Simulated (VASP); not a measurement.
## Na3Y4S8 (a cell with a defect): single point with PBE

Na3Y4S8 (a cell with a defect):

```xyz
15
Lattice="7.9423 0.0000 0.0000 -3.9711 6.8782 0.0000 -1.9856 1.1464 6.6403" Properties=species:S:1:pos:R:3 pbc="T T T"
Y    -0.0203    2.2742    3.3170
Y    -2.0091    5.7395    3.2529
Y     3.9753    2.2843    3.3815
Y     1.9864    5.7497    3.3170
S    -1.9747    3.4849    4.8045
S     2.0056    1.1868    1.8298
S    -3.9551    6.8630    4.7924
S     0.0065    4.5757    1.7829
S     1.9595    3.4481    4.8512
S     5.9211    1.1609    1.8417
S    -0.0394    6.8370    4.8045
S     3.9410    4.5389    1.8298
Na   -1.9953    3.4387   -0.0031
Na    3.9610   -0.0004   -0.0031
Na    1.9761    3.4389   -0.0030
```

```json
{
 "Program": "VASP 6.6.1",
 "Task": "single point",
 "Functional": "PBE",
 "Potentials or basis": "VASP PAW PBE potentials, release 64 (Y_sv, S, Na_pv)",
 "Cutoff": "520 eV",
 "k mesh": "2 × 2 × 2",
 "Occupations": "fermi-dirac, width 0.1 eV",
 "Spin": "no spin polarisation",
 "Dipole correction": "no",
 "Further INCAR settings": "LREAL = Auto; ALGO = Normal; EDIFF = 1e-06; NBANDS = 70"
}
```

| Property | Result |
| --- | --- |
| Pressure | 0.6 GPa |
| Largest force | 0.004 eV/Å |
| Band gap on the k mesh | none (metal or under the smearing width) |

Forces on the atoms (eV/Å):
```
Y    0.000  0.000  0.000
Y   -0.001  0.000  0.002
Y    0.000  0.000 -0.002
Y    0.000  0.000  0.000
S    0.001  0.000 -0.002
S   -0.001  0.000  0.002
S   -0.002  0.000 -0.004
S    0.001  0.000  0.002
S   -0.001  0.000 -0.001
S    0.001 -0.002  0.002
S    0.001  0.000 -0.002
S    0.001  0.001  0.003
Na   0.000  0.000  0.000
Na   0.000  0.000  0.000
Na  -0.001  0.000  0.000
```

Stress tensor (GPa, compression positive):
```
 0.45  0.04 -0.02
 0.04  0.50  0.01
-0.02  0.01  0.71
```

Levels at points of the mesh, in eV from the Fermi level:
| k point | band 53 | band 54 | band 55 | band 56 | band 57 | band 58 | band 59 | band 60 | band 61 | band 62 |
| --- | --- | --- | --- | --- | --- | --- | --- | --- | --- | --- |
| (0.00, 0.00, 0.00) | -0.62 | -0.57 | -0.04 | 0.07 | 0.08 | 2.49 | 2.89 | 2.93 | 3.61 | 3.62 |
| (0.50, 0.00, 0.00) | -0.71 | -0.44 | -0.36 | -0.21 | -0.18 | 3.22 | 3.25 | 3.79 | 3.82 | 4.02 |
| (0.00, 0.50, 0.00) | -0.71 | -0.44 | -0.36 | -0.21 | -0.18 | 3.22 | 3.25 | 3.79 | 3.82 | 4.02 |
| (0.50, 0.50, 0.00) | -0.85 | -0.50 | -0.31 | -0.27 | -0.11 | 3.10 | 3.28 | 3.98 | 4.00 | 4.23 |
| (0.00, 0.00, 0.50) | -0.70 | -0.66 | -0.60 | -0.01 | 0.00 | 2.48 | 2.52 | 2.90 | 3.64 | 3.66 |
| (0.50, 0.00, 0.50) | -0.72 | -0.49 | -0.45 | -0.41 | -0.29 | 2.99 | 3.04 | 3.78 | 3.84 | 4.01 |
| (0.00, 0.50, 0.50) | -0.72 | -0.49 | -0.45 | -0.41 | -0.29 | 2.99 | 3.04 | 3.78 | 3.84 | 4.01 |
| (0.50, 0.50, 0.50) | -0.56 | -0.50 | -0.39 | -0.38 | -0.25 | 2.91 | 3.15 | 3.64 | 3.65 | 3.85 |

Wall time 6.5 min on 1 thread of Intel(R) Xeon(R) Platinum 8259CL CPU @ 2.50GHz (Skylake/Cascade Lake), on a shared host, peak memory 0.5 GiB.

Caveat: the k mesh is coarse (spacing up to 0.47 Å⁻¹), so the values aren't converged.
